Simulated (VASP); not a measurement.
# Cs2TiF6 under changes of volume

One of the cells (18.959 Å³/atom); the others are scaled copies at fixed shape and fractional positions:

```
Cs Ti F
1.0
     6.25415    0.00000    0.00000
    -3.12707    5.41625    0.00000
     0.00000    0.00000    5.03714
Cs Ti F
2 1 6
Direct
  0.33333 0.66667 0.69280
  0.66667 0.33333 0.30720
  0.00000 0.00000 0.00000
  0.85600 0.71200 0.79170
  0.28800 0.14400 0.79170
  0.85600 0.14400 0.79170
  0.71200 0.85600 0.20830
  0.14400 0.28800 0.20830
  0.14400 0.85600 0.20830
```

- Program: VASP 6.6.1
- Functional: PBE
- Potentials or basis: VASP PAW PBE potentials, release 64 (Cs_sv, Ti_sv, F)
- Cutoff: 520 eV
- k mesh: 5 × 5 × 6
- Occupations: fermi-dirac, width 0.05 eV
- Spin: no spin polarisation

| volume (Å³/atom) | energy over the lowest point (meV/atom) | pressure (GPa) | gap on the mesh (eV) | largest force (eV/Å) |
| --- | --- | --- | --- | --- |
| 17.472 | 55.62 | 8.8 | 5.50 | 1.639 |
| 17.843 | ? | ? | ? | ? |
| 18.215 | 22.55 | 5.1 | 5.25 | 0.971 |
| 18.959 | 4.99 | 2.1 | 5.02 | 0.399 |
| 19.330 | 1.08 | 0.8 | 4.91 | 0.145 |
| 19.702 | 0.00 | -0.3 | 4.80 | 0.097 |

Problem. What does the run at 17.843 Å³/atom give?

Solution. Energy over the lowest point 36.93 meV/atom; pressure 6.8 GPa; gap on the mesh 5.37 eV; largest force 1.292 eV/Å.

Worked out: A Birch-Murnaghan fit of order 3 (a polynomial in V^(-2/3)) to the other rows has its minimum at 19.67 Å³/atom with B0 = V·E''(V) = 58 GPa and B' = 4.5 at fixed shape and positions, which overstates the stiffness. It gives 36.96 meV/atom at 17.843 Å³/atom, against the run's 36.93, and -dE/dV = 7.1 GPa, against 6.8. A straight line through the other rows of the gap, of slope -5.82 eV per unit of ln V (its deformation potential), gives 5.37 eV, against the run's 5.37.

Energies are extrapolated to zero smearing.

Caveats: spin-orbit coupling is left out, which moves the levels of the heavy elements; an odd mesh through Γ misses points on the zone boundary, where band edges often lie; forces of over 1 eV/Å show positions far from the minimum, so gaps and moduli don't describe the material at rest (some runs).

Time and hardware: 6 timed runs behind this (PBE equation of state; inputs of 9 atoms) took 3 to 3.7 min of wall time each (median 3.3 min), on one MPI rank of Intel Xeon Platinum 8259CL (Skylake/Cascade Lake). Launch command: `mpirun -np 1 vasp_std > vasp.out`. The hosts were shared with other jobs, which can slow a run.
